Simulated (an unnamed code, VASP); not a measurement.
**Cross-check of BN between VASP and the unnamed code**

Aim: how closely do two programs agree when they are given the same cell, functional and k mesh? The cell is taken from a series of runs on this material, whose earlier steps may have relaxed, scaled, displaced or heated it; both programs get it as it stands.

Program: the unnamed code. Level of theory: plane waves, with VASP 6.6.1 beside it; PBE with D3(BJ). Results are calculated unless marked as measured.

## Step 1: The structure

It takes space group P6_3/mmc (No. 194, hexagonal). Conventional cell: a = 2.506 Å, b = 2.506 Å, c = 6.615 Å, α = 90.00°, β = 90.00°, γ = 120.00°. Nearest to B lie 3 N at 1.45 Å. N has 3 B at 1.45 Å nearest. Farther neighbours and most contacts between anions are not listed.

## Step 2: VASP: zone-centre phonons, PBE with D3(BJ)

Second derivatives magnify differences that forces hide, and they need a tight electronic threshold.

Lines of VASP's logs that name or quote its potential files are left out.

The input, INCAR:

```
SYSTEM = BN
PREC = Accurate
ENCUT = 600
EDIFF = 1E-08
NELM = 120
ISMEAR = 0
SIGMA = 0.01
LREAL = .FALSE.
ALGO = Normal
GGA = PE
IVDW = 12
NBANDS = 14
LORBIT = 11
LWAVE = .FALSE.
LCHARG = .FALSE.
ISIF = 2
IBRION = 6
NFREE = 2
POTIM = 0.015
NSW = 1
LASPH = .TRUE.
GGA_COMPAT = .FALSE.
EFERMI = MIDGAP
KPAR = 2
```

The input, POSCAR:

```
BN
1.0
    2.5057811762      0.0000000000      0.0000000000
   -1.2528905881      2.1700701550      0.0000000000
    0.0000000000      0.0000000000      6.6148819158
B N
2 2
Direct
    0.3333333334      0.6666666668      0.2500000000
    0.6666666668      0.3333333334      0.7500000000
    0.3333333334      0.6666666668      0.7500000000
    0.6666666668      0.3333333334      0.2500000000
```

The input, KPOINTS:

```
Automatic mesh
0
Gamma
12 12 4
0 0 0
```

Potentials, in the order of the species: B and N (PBE family, release 64).

Launch:

```console
mpirun -np 2 vasp_std
```

Numbers of over 12 decimals in the logs are rounded to 6 here.

The program printed:

```text
[banner, memory and clock lines left out]
running    2 mpi-ranks, on    1 nodes
 distrk:  each k-point on    1 cores,    2 groups
 distr:  one band on    1 cores,    1 groups

 POSCAR found type information on POSCAR B N
 POSCAR found :  2 types and       4 ions
 LDA part: xc-table for (Slater+PW92), standard interpolation
 POSCAR, INCAR and KPOINTS ok, starting setup
 FFT: planning ... GRIDC
 FFT: planning ... GRID_SOFT
 FFT: planning ... GRID
 WAVECAR not read
 entering main loop
       N       E                     dE             d eps       ncg     rms          rms(c)
DAV:   1     0.626077807949E+02    0.62608E+02   -0.87294E+03  1604   0.118E+03
DAV:   2    -0.344940379547E+02   -0.97102E+02   -0.87952E+02  2258   0.266E+02
DAV:   3    -0.386646043233E+02   -0.41706E+01   -0.41479E+01  2106   0.562E+01
DAV:   4    -0.386985116780E+02   -0.33907E-01   -0.33894E-01  1836   0.530E+00
DAV:   5    -0.386989122291E+02   -0.40055E-03   -0.40050E-03  2076   0.564E-01    0.112E+01
DAV:   6    -0.355100209258E+02    0.31889E+01   -0.63453E+00  1974   0.211E+01    0.502E+00
DAV:   7    -0.352359038853E+02    0.27412E+00   -0.53823E-01  2010   0.616E+00    0.312E+00
DAV:   8    -0.351613941525E+02    0.74510E-01   -0.26786E-01  1896   0.370E+00    0.462E-01
DAV:   9    -0.351567323277E+02    0.46618E-02   -0.16437E-02  1830   0.112E+00    0.192E-01
DAV:  10    -0.351576575761E+02   -0.92525E-03   -0.12622E-03  1794   0.293E-01    0.353E-02
DAV:  11    -0.351577640222E+02   -0.10645E-03   -0.12748E-04  1980   0.102E-01    0.249E-02
DAV:  12    -0.351577684015E+02   -0.43793E-05   -0.29193E-05  1704   0.442E-02    0.385E-03
DAV:  13    -0.351577685210E+02   -0.11949E-06   -0.12089E-06  2130   0.856E-03    0.953E-04
DAV:  14    -0.351577686233E+02   -0.10237E-06   -0.17275E-07  1656   0.319E-03    0.252E-04
DAV:  15    -0.351577686233E+02    0.75033E-10   -0.42374E-09  1662   0.535E-04
   1 F= -.35724194E+02 E0= -.35724194E+02  d E =0.000000E+00
[... from here on, the cycles between the ionic steps are left out ...]
   2 F= -.35719566E+02 E0= -.35719566E+02  d E =0.000000E+00
   3 F= -.35719566E+02 E0= -.35719566E+02  d E =0.000000E+00
   4 F= -.35722689E+02 E0= -.35722689E+02  d E =0.000000E+00
   5 F= -.35722689E+02 E0= -.35722689E+02  d E =0.000000E+00
   6 F= -.35719560E+02 E0= -.35719560E+02  d E =0.000000E+00
   7 F= -.35719560E+02 E0= -.35719560E+02  d E =0.000000E+00
   8 F= -.35722663E+02 E0= -.35722663E+02  d E =0.000000E+00
 Finite differences progress:
  Degree of freedom:   4/  4
  Displacement:        1/  2
  Total:               7/  8
 bond charge predicted
       N       E                     dE             d eps       ncg     rms          rms(c)
DAV:   1    -0.351584799027E+02   -0.22450E-02   -0.33320E+00  1932   0.140E+01    0.261E-01
DAV:   2    -0.351569635509E+02    0.15164E-02   -0.17716E-02  2454   0.143E+00    0.161E-01
DAV:   3    -0.351561915110E+02    0.77204E-03   -0.20204E-03  2454   0.455E-01    0.401E-02
DAV:   4    -0.351562323589E+02   -0.40848E-04   -0.41305E-04  2106   0.154E-01    0.108E-02
DAV:   5    -0.351562343445E+02   -0.19856E-05   -0.38456E-06  2574   0.177E-02    0.489E-03
DAV:   6    -0.351562349255E+02   -0.58104E-06   -0.96229E-07  2232   0.864E-03    0.755E-04
DAV:   7    -0.351562349464E+02   -0.20884E-07   -0.60936E-08  2304   0.215E-03    0.253E-04
DAV:   8    -0.351562349490E+02   -0.25609E-08   -0.32977E-09  1392   0.517E-04
   9 F= -.35722664E+02 E0= -.35722664E+02  d E =0.000000E+00
 Finite differences progress:
  Degree of freedom:   4/  4
  Displacement:        2/  2
  Total:               8/  8
```

OUTCAR, selected parts (step 2):

```text
ion  position               nearest neighbor table
   1  0.333  0.667  0.250-   4 1.45   4 1.45   4 1.45
   2  0.667  0.333  0.750-   3 1.45   3 1.45   3 1.45
   3  0.333  0.667  0.750-   2 1.45   2 1.45   2 1.45
   4  0.667  0.333  0.250-   1 1.45   1 1.45   1 1.45

  LATTYP: Found a hexagonal cell.
 ALAT       =     2.5057811762
 C/A-ratio  =     2.6398481953

 Subroutine GETGRP returns: Found 24 space group operations
 (whereof 12 operations were pure point group operations)

The static configuration has the point symmetry D_3d.
 The point group associated with its full space group is D_6h.

 Found     57 irreducible k-points:

   k-points           NKPTS =     57   k-points in BZ     NKDIM =     57   number of bands    NBANDS=     14

   dimension x,y,z NGX =    20 NGY =   20 NGZ =   54
   dimension x,y,z NGXF=    40 NGYF=   40 NGZF=  108

   ENCUT  =  600.0 eV  44.10 Ry    6.64 a.u.   5.00  5.00 13.21*2*pi/ulx,y,z

   NELECT =      16.0000    total number of electrons

 k-points in reciprocal lattice and weights: Automatic mesh
   0.00000000  0.00000000  0.00000000       0.002
   0.08333333  0.00000000  0.00000000       0.010
   0.16666667  0.00000000  0.00000000       0.010
   0.25000000 -0.00000000  0.00000000       0.010
   0.33333333  0.00000000  0.00000000       0.010
   0.41666667  0.00000000  0.00000000       0.010
   0.50000000 -0.00000000  0.00000000       0.005
   0.08333333  0.08333333  0.00000000       0.010
   0.16666667  0.08333333  0.00000000       0.021
[...]
0.33333333  0.25000000  0.50000000       0.021
   0.33333333  0.33333333  0.50000000       0.003

 Edisp (eV)   -0.56643

 average (electrostatic) potential at core
       1 -28.9659       2 -28.9664       3 -64.8623       4 -64.8623

 E-fermi :   4.4278

 k-point     1 :       0.0000    0.0000    0.0000
  band No.  band energies     occupation
    ...
      4      -1.7580      2.00000
      5       0.9626      2.00000
      6       0.9626      2.00000
      7       1.0013      2.00000
      8       1.0013      2.00000
      9       7.5776      0.00000
     10      12.6514      0.00000
     11      13.8236      0.00000
     12      13.8236      0.00000
     13      13.9511      0.00000
    ...

 k-point     2 :       0.0833    0.0000    0.0000
  band No.  band energies     occupation
    ...
      4      -1.5911      2.00000
      5       0.4046      2.00000
      6       0.4391      2.00000
      7       0.7022      2.00000
      8       0.7453      2.00000
      9       7.8258      0.00000
     10      12.5525      0.00000
     11      13.6641      0.00000
     12      13.8692      0.00000
     13      14.4163      0.00000
    ...

 k-point     3 :       0.1667    0.0000    0.0000
  band No.  band energies     occupation
    ...
      4      -1.1011      2.00000
      5      -1.0103      2.00000
      6      -0.9680      2.00000
      7       0.0694      2.00000
      8       0.1210      2.00000
      9       8.4749      0.00000
     10      12.1373      0.00000
     11      13.2626      0.00000
     12      13.4197      0.00000
     13      13.7872      0.00000
    ...

 Edisp (eV)   -0.56643

  Total       0.05599     0.05599    -0.06068     0.00000     0.00000     0.00000
  in kB       2.49382     2.49382    -2.70286     0.00000     0.00000     0.00000
  external pressure =        0.76 kB  Pullay stress =        0.00 kB

  energy-cutoff  :      600.00
  volume of cell :       35.97
      direct lattice vectors                 reciprocal lattice vectors
     2.505781176  0.000000000  0.000000000     0.399077146  0.230407298  0.000000000
    -1.252890588  2.170070155  0.000000000     0.000000000  0.460814595  0.000000000
     0.000000000  0.000000000  6.614881916     0.000000000  0.000000000  0.151174278

 POSITION                                       TOTAL-FORCE (eV/Angst)
 -----------------------------------------------------------------------------------
      0.00000      1.44671      1.65372         0.000000      0.000000      0.011409
      1.25289      0.72336      4.96116        -0.000000      0.000000     -0.197481
      0.00000      1.44671      4.94616         0.000000      0.000000      0.204011
      1.25289      0.72336      1.65372         0.000000     -0.000000     -0.017938
 -----------------------------------------------------------------------------------
    total drift:                               -0.000000     -0.000000      0.000021

  FREE ENERGIE OF THE ION-ELECTRON SYSTEM (eV)
  ---------------------------------------------------
  free  energy   TOTEN  =       -35.7226635030 eV

  energy  without entropy=      -35.7226635030  energy(sigma->0) =      -35.72266350

 Eigenvectors and eigenvalues of the dynamical matrix
 ----------------------------------------------------

   1 f  =   40.598300 THz   255.086644 2PiTHz 1354.213533 cm-1   167.901004 meV
             X         Y         Z           dx          dy          dz
      0.000000  1.446713  1.653720    -0.000001    0.531187    0.000000
      1.252891  0.723357  4.961161    -0.000001    0.531187   -0.000000
      0.000000  1.446713  4.961161     0.000001   -0.466734    0.000000
      1.252891  0.723357  1.653720     0.000001   -0.466734   -0.000000

   2 f  =   40.598300 THz   255.086644 2PiTHz 1354.213533 cm-1   167.901004 meV
             X         Y         Z           dx          dy          dz
      0.000000  1.446713  1.653720     0.531187    0.000001   -0.000000
      1.252891  0.723357  4.961161     0.531187    0.000001   -0.000000
      0.000000  1.446713  4.961161    -0.466734   -0.000001    0.000000
      1.252891  0.723357  1.653720    -0.466734   -0.000001    0.000000

   3 f  =   40.597680 THz   255.082747 2PiTHz 1354.192844 cm-1   167.898439 meV
             X         Y         Z           dx          dy          dz
      0.000000  1.446713  1.653720    -0.000000   -0.530910   -0.000000
      1.252891  0.723357  4.961161     0.000000    0.530910    0.000000
      0.000000  1.446713  4.961161    -0.000000   -0.467049   -0.000000
      1.252891  0.723357  1.653720     0.000000    0.467049    0.000000

   4 f  =   40.597680 THz   255.082747 2PiTHz 1354.192844 cm-1   167.898439 meV
             X         Y         Z           dx          dy          dz
      0.000000  1.446713  1.653720    -0.530910    0.000000    0.000000
      1.252891  0.723357  4.961161     0.530910   -0.000000    0.000000
      0.000000  1.446713  4.961161    -0.467049    0.000000   -0.000000
      1.252891  0.723357  1.653720     0.467049   -0.000000   -0.000000

   5 f  =   23.872452 THz   149.995043 2PiTHz  796.299301 cm-1    98.728486 meV
             X         Y         Z           dx          dy          dz
      0.000000  1.446713  1.653720    -0.000000   -0.000000    0.528806
      1.252891  0.723357  4.961161     0.000000    0.000000   -0.528806
      0.000000  1.446713  4.961161     0.000000    0.000000    0.469430
      1.252891  0.723357  1.653720    -0.000000   -0.000000   -0.469430

   6 f  =   22.292197 THz   140.066004 2PiTHz  743.587651 cm-1    92.193077 meV
             X         Y         Z           dx          dy          dz
      0.000000  1.446713  1.653720    -0.000000    0.000000   -0.531176
      1.252891  0.723357  4.961161     0.000000   -0.000000   -0.531176
      0.000000  1.446713  4.961161     0.000000   -0.000000    0.466747
      1.252891  0.723357  1.653720    -0.000000    0.000000    0.466747

   7 f  =    3.567089 THz    22.412679 2PiTHz  118.985268 cm-1    14.752286 meV
             X         Y         Z           dx          dy          dz
      0.000000  1.446713  1.653720    -0.000000    0.000000   -0.469430
      1.252891  0.723357  4.961161     0.000000   -0.000000    0.469430
      0.000000  1.446713  4.961161     0.000000   -0.000000    0.528806
      1.252891  0.723357  1.653720    -0.000000    0.000000   -0.528806

   8 f  =    1.359878 THz     8.544364 2PiTHz   45.360637 cm-1     5.624000 meV
             X         Y         Z           dx          dy          dz
      0.000000  1.446713  1.653720    -0.000301   -0.467049    0.000000
      1.252891  0.723357  4.961161     0.000301    0.467049    0.000000
      0.000000  1.446713  4.961161     0.000342    0.530910    0.000000
      1.252891  0.723357  1.653720    -0.000342   -0.530910    0.000000

   9 f  =    1.359878 THz     8.544364 2PiTHz   45.360637 cm-1     5.624000 meV
             X         Y         Z           dx          dy          dz
      0.000000  1.446713  1.653720     0.467049   -0.000301   -0.000000
      1.252891  0.723357  4.961161    -0.467049    0.000301    0.000000
      0.000000  1.446713  4.961161    -0.530910    0.000342    0.000000
      1.252891  0.723357  1.653720     0.530910   -0.000342   -0.000000

  10 f/i=    0.000269 THz     0.001691 2PiTHz    0.008977 cm-1     0.001113 meV
             X         Y         Z           dx          dy          dz
      0.000000  1.446713  1.653720    -0.000000   -0.000000    0.466747
      1.252891  0.723357  4.961161    -0.000000   -0.000000    0.466747
      0.000000  1.446713  4.961161    -0.000000   -0.000000    0.531176
      1.252891  0.723357  1.653720    -0.000000   -0.000000    0.531176

  11 f/i=    0.001426 THz     0.008961 2PiTHz    0.047573 cm-1     0.005898 meV
             X         Y         Z           dx          dy          dz
      0.000000  1.446713  1.653720    -0.133539    0.447223    0.000000
      1.252891  0.723357  4.961161    -0.133539    0.447223    0.000000
      0.000000  1.446713  4.961161    -0.151979    0.508981    0.000000
      1.252891  0.723357  1.653720    -0.151979    0.508981    0.000000

  12 f/i=    0.001426 THz     0.008961 2PiTHz    0.047573 cm-1     0.005898 meV
             X         Y         Z           dx          dy          dz
      0.000000  1.446713  1.653720    -0.447223   -0.133539   -0.000000
      1.252891  0.723357  4.961161    -0.447223   -0.133539   -0.000000
      0.000000  1.446713  4.961161    -0.508981   -0.151979   -0.000000
      1.252891  0.723357  1.653720    -0.508981   -0.151979   -0.000000

 ELASTIC MODULI CONTR FROM IONIC RELAXATION (kBar)
 Direction    XX          YY          ZZ          XY          YZ          ZX
 --------------------------------------------------------------------------------
 XX        -349.4672    349.4672     -0.0000      0.0000     -0.0000      0.0000
 YY         349.4672   -349.4672      0.0000     -0.0000      0.0000      0.0000
 ZZ          -0.0000      0.0000     -0.0000      0.0000     -0.0000      0.0000
 XY           0.0000     -0.0000      0.0000   -349.4672      0.0000      0.0000
 YZ          -0.0000      0.0000     -0.0000      0.0000     -0.0000      0.0000
 ZX           0.0000      0.0000      0.0000      0.0000      0.0000      0.0000
 --------------------------------------------------------------------------------

 total charge
# of ion       s       p       d       tot
------------------------------------------
    1        0.744   1.423   0.000   2.167
    2        0.744   1.423   0.000   2.167
    3        1.223   2.787   0.000   4.009
    4        1.223   2.787   0.000   4.009
--------------------------------------------------
tot          3.933   8.420   0.000  12.353

[... 3 further parts left out ...]
```

CONTCAR:

```
BN
   1.00000000000000
     2.5057811762000002    0.0000000000000000    0.0000000000000000
    -1.2528905881000001    2.1700701549999999    0.0000000000000000
     0.0000000000000000    0.0000000000000000    6.6148819157999998
  B               N
     2     2
Direct
     0.3333333333999988    0.6666666667999976    0.2500000000000000
     0.6666666667999976    0.3333333333999988    0.7500000000000000
     0.3333333333999988    0.6666666667999976    0.7477323858247310
     0.6666666667999976    0.3333333333999988    0.2500000000000000
```

Levels, forces or a CONTCAR printed for this step are those of its last displaced cell, not of the structure at rest.

(Part 1 of 2 ends here.)

[Lines on the potential files, build, host, timing and source positions are cut from VASP's logs without a mark.]

[Logs are printed without paths, hosts, clocks, repeated set-up lines and the standing remarks that a program may print on its own settings, such as how far it seeks lower states.]

[Hosts, paths, dates, database ids (printed as entryN), source tags and the programs' standing remarks are cut or masked in the printed files.]

[VASP runs that did not converge can be left out without a line of their own.]
